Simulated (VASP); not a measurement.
# RbLuSe2 (R-3m) in VASP: single point with PBEsol

Aim: the single point of RbLuSe2 with PBEsol.

All numbers are computed with VASP 6.6.1; they aren't measurements. Logs are shortened: lines on timing, memory, paths and dates and some standing lists are left out, and cuts for length are marked.

## 1. The cell of the first run

It takes space group R-3m (No. 166, trigonal). The conventional cell has a = 4.129 Å, b = 4.129 Å, c = 23.614 Å, α = 90.00°, β = 90.00°, γ = 120.00°. Within 4.4 Å of Rb (site symmetry -3m) lie 6 Se at 3.38 Å and 6 Rb at 4.13 Å. Within 3.7 Å of Lu (site symmetry -3m) lie 6 Se at 2.84 Å. Se (site symmetry 3m) has 3 Lu at 2.84 Å and 3 Rb at 3.38 Å within 3.7 Å.

## 2. Single point, PBEsol

INCAR reads:

```
SYSTEM = RbLuSe2
PREC = Accurate ; ENCUT = 600
EDIFF = 1E-6 ; ISMEAR = 0
SIGMA = 0.01 ; LREAL = .False.
LASPH = .True. ; NELM = 120
ALGO = Normal ; ISIF = 2
LWAVE = .False. ; LCHARG = .False.
GGA = PS ; NBANDS = 31
GGA_COMPAT = .False.
```

KPOINTS reads:

```
regular mesh
0
Gamma
  4 4 4
  0 0 0
```

POSCAR reads:

```
RbLuSe2
1.0
    2.0647000000      1.1920550000      7.8713330000
   -2.0647000000      1.1920550000      7.8713330000
    0.0000000000     -2.3841100000      7.8713330000
Rb Lu Se
1 1 2
Direct
    0.0000000000      0.0000000000      0.0000000000
    0.5000000000      0.5000000000      0.5000000000
    0.2317900000      0.2317900000      0.2317900000
    0.7682100000      0.7682100000      0.7682100000
```

Potentials or basis: VASP PAW PBE potentials, release 64 (Rb_sv, Lu, Se).

Started as:

```
cat potpaw_PBE.64/Rb_sv/POTCAR potpaw_PBE.64/Lu/POTCAR potpaw_PBE.64/Se/POTCAR > POTCAR
mpirun -np 1 vasp_std > vasp.out
```

OUTCAR:

```text
SYSTEM = RbLuSe2
   PREC = Accurate
   ENCUT = 600
   EDIFF = 1E-6
   ISMEAR = 0
   LREAL = .False.
   LASPH = .True.
   NELM = 120
   ISIF = 2
   GGA = PS

 ion  position               nearest neighbor table
   1  0.000  0.000  0.000-   4 3.38   3 3.38   4 3.38   4 3.38   3 3.38   3 3.38   2 4.60   2 4.60
                             2 4.60   2 4.60   2 4.60   2 4.60
   2  0.500  0.500  0.500-   3 2.84   4 2.84   3 2.84   3 2.84   4 2.84   4 2.84   1 4.60   1 4.60
                             1 4.60   1 4.60   1 4.60   1 4.60
   3  0.232  0.232  0.232-   2 2.84   2 2.84   2 2.84   1 3.38   1 3.38   1 3.38
   4  0.768  0.768  0.768-   2 2.84   2 2.84   2 2.84   1 3.38   1 3.38   1 3.38

  LATTYP: Found a trigonal (rhomboedric) cell.
 ALAT       =     8.2244674241
 COS(alpha) =     0.8739542108

  Lattice vectors:

 A1 = (   2.0647000000,   1.1920550000,   7.8713330000)
 A2 = (  -2.0647000000,   1.1920550000,   7.8713330000)
 A3 = (   0.0000000000,  -2.3841100000,   7.8713330000)

Analysis of symmetry for initial positions (statically):
=====================================================================
 Subroutine PRICEL returns:
 Original cell was already a primitive cell.

 Routine SETGRP: Setting up the symmetry group for a
 trigonal (rhombohedral) supercell.

 Subroutine GETGRP returns: Found 12 space group operations
 (whereof 12 operations were pure point group operations)
 out of a pool of 12 trial point group operations.

The static configuration has the point symmetry D_3d.

Analysis of symmetry for dynamics (positions and initial velocities):
=====================================================================
 Subroutine PRICEL returns:
 Original cell was already a primitive cell.

 Routine SETGRP: Setting up the symmetry group for a
 trigonal (rhombohedral) supercell.

 Subroutine GETGRP returns: Found 12 space group operations
 (whereof 12 operations were pure point group operations)
 out of a pool of 12 trial point group operations.

The dynamic configuration has the point symmetry D_3d.

 Subroutine INISYM returns: Found 12 space group operations
 (whereof 12 operations are pure point group operations),
 and found     1 'primitive' translations

----------------------------------------------------------------------------------------

                                     Primitive cell

  volume of cell :     116.2392

  direct lattice vectors                    reciprocal lattice vectors
     2.064700000  1.192055000  7.871333000     0.242165932  0.139814578  0.042347762
    -2.064700000  1.192055000  7.871333000    -0.242165932  0.139814578  0.042347762
     0.000000000 -2.384110000  7.871333000     0.000000000 -0.279629156  0.042347762

  length of vectors
     8.224467424  8.224467424  8.224467380     0.282817587  0.282817587  0.282817605

  position of ions in fractional coordinates (direct lattice)
     0.000000000  0.000000000  0.000000000
     0.500000000  0.500000000  0.500000000
     0.231790000  0.231790000  0.231790000
     0.768210000  0.768210000  0.768210000

  ion indices of the primitive-cell ions
   primitive index   ion index
                 1           1
                 2           2
                 3           3
                 4           4

----------------------------------------------------------------------------------------

 KPOINTS: regular mesh

Automatic generation of k-mesh.
 Grid dimensions read from file:
 generate k-points for:    4    4    4

 Generating k-lattice:

  Cartesian coordinates                     Fractional coordinates (reciprocal lattice)
     0.060541483  0.034953644  0.010586940     0.250000000 -0.000000000  0.000000000
    -0.060541483  0.034953644  0.010586940    -0.000000000  0.250000000  0.000000000
     0.000000000 -0.069907289  0.010586940     0.000000000  0.000000000  0.250000000

  Length of vectors
     0.070704397  0.070704397  0.070704401

  Shift w.r.t. Gamma in fractional coordinates (k-lattice)
     0.000000000  0.000000000  0.000000000

 Subroutine IBZKPT returns following result:
 ===========================================

 Found     13 irreducible k-points:

 Following reciprocal coordinates:
            Coordinates               Weight
  0.000000  0.000000  0.000000      1.000000
  0.250000 -0.000000  0.000000      6.000000
  0.500000 -0.000000  0.000000      3.000000
  0.250000  0.250000  0.000000      6.000000
  0.500000  0.250000 -0.000000     12.000000
 -0.250000  0.250000  0.000000      6.000000
  0.500000  0.500000  0.000000      3.000000
  0.250000  0.250000  0.250000      2.000000
  0.500000  0.250000  0.250000      6.000000
 -0.250000  0.250000  0.250000      6.000000
  0.500000  0.500000  0.250000      6.000000
 -0.250000  0.500000  0.250000      6.000000
  0.500000  0.500000  0.500000      1.000000
   k-points           NKPTS =     13   k-points in BZ     NKDIM =     13   number of bands    NBANDS=     31
   number of dos      NEDOS =    301   number of ions     NIONS =      4
   total plane-waves  NPLWV = 343000
   dimension x,y,z NGX =    70 NGY =   70 NGZ =   70
   dimension x,y,z NGXF=   140 NGYF=  140 NGZF=  140
   ions per type =               1   1   2
   NGX,Y,Z   is equivalent  to a cutoff of  14.15, 14.15, 14.15 a.u.
   NGXF,Y,Z  is equivalent  to a cutoff of  28.30, 28.30, 28.30 a.u.
 SYSTEM =  RbLuSe2
   PREC   = accura    normal or accurate (medium, high low for compatibility)
   ISTART =      0    job   : 0-new  1-cont  2-samecut
   ICHARG =      2    charge: 1-file 2-atom 10-const
   ISPIN  =      1    spin polarized calculation?
   LNONCOLLINEAR =      F non collinear calculations
   LSORBIT =      F    spin-orbit coupling
   LASPH  =      T    aspherical Exc in radial PAW
   ENCUT  =  600.0 eV  44.10 Ry    6.64 a.u.  16.43 16.43 16.43*2*pi/ulx,y,z
   NELM   =    120;   NELMIN=  2; NELMDL= -5     # of ELM steps
   EDIFF  = 0.1E-05   stopping-criterion for ELM
   LREAL  =      F    real-space projection
   EDIFFG = 0.1E-04   stopping-criterion for IOM
   NSW    =      0    number of steps for IOM
   IBRION =     -1    ionic relax: 0-MD 1-quasi-New 2-CG
   NFREE  =      0    steps in history (QN), initial steepest desc. (CG)
   ISIF   =      2    stress and relaxation
   ISYM   =      2    0-nonsym 1-usesym 2-fastsym
   POTIM  = 0.5000    time-step for ionic-motion
   TEBEG  =    0.0;   TEEND  =   0.0 temperature during run
   PSTRESS=    0.0 pullay stress
   NELECT =      46.0000    total number of electrons
   NUPDOWN=      -1.0000    fix difference up-down
   EMIN   =  10.00;   EMAX   =-10.00  energy-range for DOS
   EFERMI =   0.00;   METHOD = LEGACY
   ISMEAR =     0;   SIGMA  =   0.01  broadening in eV -4-tet -1-fermi 0-gaus
   EFERMI_NEDOS =   21; number of points for ismear=-14 and -15
   IALGO  =     38    algorithm
   IMIX   =      4    mixing-type and parameters
     AMIX     =   0.40;   BMIX     =  1.00
     AMIX_MAG =   1.60;   BMIX_MAG =  1.00
  volume/ion in A,a.u.               =      29.06       196.11
  Fermi-wavevector in a.u.,A,eV,Ry     =   1.201923  2.271304 19.655221  1.444618
  Thomas-Fermi vector in A             =   2.337718
   LORBIT       =      0    0 simple, 1 ext, 2 COOP (PROOUT), +10 PAW based schemes
   GGA     = PS    functional components
   LHFCALC =     F    Hartree Fock is set to
   AEXX    =    0.0000 exact exchange contribution
   IVDW    =     0    specifies the selected vdW correction
   LEPSILON=     F    determine dielectric tensor
   LRPA    =     F    only Hartree local field effects (RPA)
 non-spin polarized calculation
 Gauss-broadening in eV      SIGMA  =   0.01
  energy-cutoff  :      600.00
  volume of cell :      116.24
 maximum number of plane-waves:      3908
 NGX is ok and might be reduce to    70
   NGX = 33   NGY = 33   NGZ = 33

 number of electron      45.9999998 magnetization

 Free energy of the ion-electron system (eV)
  ---------------------------------------------------
  ext. energy  EPLUGINS =         0.00000000
  ---------------------------------------------------
  free energy    TOTEN  =       -20.36743409 eV

  energy without entropy =      -20.36743409  energy(sigma->0) =      -20.36743409

 E-fermi :   1.6975     XC(G=0):  -9.2407

 val. band max:        1.5308983937   @ k =   0.0000   0.0000   0.0000
 cond. band min:       3.3231903459   @ k =   0.5000   0.5000   0.0000
 fundamental gap:      1.7922919522
 Fermi energy:         1.6975001842

 k-point     1 :       0.0000    0.0000    0.0000
  band No.  band energies     occupation
      1     -54.0673      2.00000
      2     -24.7689      2.00000
      3     -24.7432      2.00000
      4     -24.6903      2.00000
      5     -24.6903      2.00000
      6     -10.6052      2.00000
[... 23 lines left out ...]
     30       6.6510      0.00000
     31       7.3851      0.00000

 k-point     2 :       0.2500   -0.0000    0.0000
  band No.  band energies     occupation
      1     -54.0665      2.00000
      2     -24.7604      2.00000
      3     -24.7325      2.00000
      4     -24.7204      2.00000
      5     -24.6991      2.00000
      6     -10.3381      2.00000
[... 23 lines left out ...]
     30       7.0649      0.00000
     31       7.7938      0.00000

 k-point     3 :       0.5000   -0.0000    0.0000
  band No.  band energies     occupation
      1     -54.0657      2.00000
      2     -24.7714      2.00000
      3     -24.7510      2.00000
      4     -24.7078      2.00000
      5     -24.7011      2.00000
      6     -10.1923      2.00000
[... 23 lines left out ...]
     30       7.8079      0.00000
     31       7.9287      0.00000

 k-point     4 :       0.2500    0.2500    0.0000
  band No.  band energies     occupation
      1     -54.0665      2.00000
      2     -24.7608      2.00000
      3     -24.7315      2.00000
      4     -24.7210      2.00000
      5     -24.6991      2.00000
      6     -10.3971      2.00000
[... 23 lines left out ...]
     30       7.3420      0.00000
     31       7.6567      0.00000

 k-point     5 :       0.5000    0.2500   -0.0000
  band No.  band energies     occupation
      1     -54.0657      2.00000
      2     -24.7551      2.00000
      3     -24.7516      2.00000
      4     -24.7235      2.00000
      5     -24.7014      2.00000
      6     -10.0632      2.00000
[... 23 lines left out ...]
     30       7.6595      0.00000
     31       7.9387      0.00000

 k-point     6 :      -0.2500    0.2500    0.0000
  band No.  band energies     occupation
      1     -54.0657      2.00000
      2     -24.7553      2.00000
      3     -24.7515      2.00000
      4     -24.7234      2.00000
      5     -24.7015      2.00000
      6     -10.0810      2.00000
[... 23 lines left out ...]
     30       7.4496      0.00000
     31       7.5880      0.00000

 k-point     7 :       0.5000    0.5000    0.0000
  band No.  band energies     occupation
      1     -54.0657      2.00000
      2     -24.7711      2.00000
      3     -24.7506      2.00000
      4     -24.7078      2.00000
      5     -24.7019      2.00000
      6     -10.0909      2.00000
[... 23 lines left out ...]
     30       7.3576      0.00000
     31       7.7878      0.00000

 k-point     8 :       0.2500    0.2500    0.2500
  band No.  band energies     occupation
      1     -54.0673      2.00000
      2     -24.7720      2.00000
      3     -24.7400      2.00000
      4     -24.6903      2.00000
      5     -24.6903      2.00000
      6     -10.7274      2.00000
[... 23 lines left out ...]
     30       6.9337      0.00000
     31       7.3783      0.00000

 k-point     9 :       0.5000    0.2500    0.2500
  band No.  band energies     occupation
      1     -54.0665      2.00000
      2     -24.7621      2.00000
      3     -24.7315      2.00000
      4     -24.7198      2.00000
      5     -24.6991      2.00000
      6     -10.3949      2.00000
[... 23 lines left out ...]
     30       7.1892      0.00000
     31       7.2636      0.00000

 k-point    10 :      -0.2500    0.2500    0.2500
  band No.  band energies     occupation
      1     -54.0657      2.00000
      2     -24.7713      2.00000
      3     -24.7508      2.00000
      4     -24.7078      2.00000
      5     -24.7015      2.00000
      6     -10.1537      2.00000
[... 23 lines left out ...]
     30       7.5315      0.00000
     31       7.7721      0.00000

 k-point    11 :       0.5000    0.5000    0.2500
  band No.  band energies     occupation
      1     -54.0665      2.00000
      2     -24.7624      2.00000
      3     -24.7305      2.00000
      4     -24.7204      2.00000
      5     -24.6991      2.00000
      6     -10.4372      2.00000
[... 23 lines left out ...]
     30       7.0957      0.00000
     31       7.5902      0.00000

 k-point    12 :      -0.2500    0.5000    0.2500
  band No.  band energies     occupation
      1     -54.0657      2.00000
      2     -24.7548      2.00000
      3     -24.7518      2.00000
      4     -24.7237      2.00000
      5     -24.7013      2.00000
      6     -10.0272      2.00000
[... 23 lines left out ...]
     30       7.9862      0.00000
     31       8.1066      0.00000

 k-point    13 :       0.5000    0.5000    0.5000
  band No.  band energies     occupation
      1     -54.0673      2.00000
      2     -24.7747      2.00000
      3     -24.7373      2.00000
      4     -24.6903      2.00000
      5     -24.6903      2.00000
      6     -10.8049      2.00000
[... 23 lines left out ...]
     30       7.3648      0.00000
     31       7.3648      0.00000

------------------------ aborting loop because EDIFF is reached ----------------------------------------

  FORCE on cell =-STRESS in cart. coord.  units (eV):
  Direction    XX          YY          ZZ          XY          YZ          ZX
  --------------------------------------------------------------------------------------
  -------------------------------------------------------------------------------------
  Total       -0.5619838     -0.5619837     -0.5793750      0.0000000     -0.0000000      0.0000000
  in kB       -7.7460731     -7.7460718     -7.9857838      0.0000000     -0.0000000      0.0000000
  external PRESSURE =      -7.8259762 kB  Pullay stress =       0.0000000 kB

 VOLUME and BASIS-vectors are now :
 -----------------------------------------------------------------------------
  energy-cutoff  :      600.00
  volume of cell :      116.24
      direct lattice vectors                 reciprocal lattice vectors
     2.064700000  1.192055000  7.871333000     0.242165932  0.139814578  0.042347762
    -2.064700000  1.192055000  7.871333000    -0.242165932  0.139814578  0.042347762
     0.000000000 -2.384110000  7.871333000     0.000000000 -0.279629156  0.042347762

 POSITION                                       TOTAL-FORCE (eV/Angst)
 -----------------------------------------------------------------------------------
      0.00000      0.00000      0.00000         0.000000      0.000000     -0.000000
      0.00000      0.00000     11.80700         0.000000     -0.000000     -0.000000
      0.00000      0.00000      5.47349         0.000000      0.000000     -0.143508
      0.00000      0.00000     18.14051         0.000000      0.000000      0.143508
 -----------------------------------------------------------------------------------
    total drift:                               -0.000000     -0.000000      0.000000

  FREE ENERGIE OF THE ION-ELECTRON SYSTEM (eV)
  ---------------------------------------------------
  free  energy   TOTEN  =       -20.3674340890 eV

  energy  without entropy=      -20.3674340890  energy(sigma->0) =      -20.36743409
```

It took 10 min on 1 thread of AMD EPYC 7R13, shared host; peak memory 0.72 GiB.

What came out:

```yaml
Free_energy: -20.3674 eV
Pressure: -0.8 GPa
Largest_force: 0.144 eV/Å
Band_gap_on_the_k_mesh: 1.79 eV (least direct gap 2.52 eV)
```

Forces on the atoms (eV/Å):
```
Rb   0.000  0.000  0.000
Lu   0.000  0.000  0.000
Se   0.000  0.000 -0.144
Se   0.000  0.000  0.144
```

Caveat: the k points lie up to 0.44 Å⁻¹ apart; the PAW data sets were made with another functional, which shifts forces and pressure a little; spin-orbit coupling is left out, which moves the levels of the heavy elements.
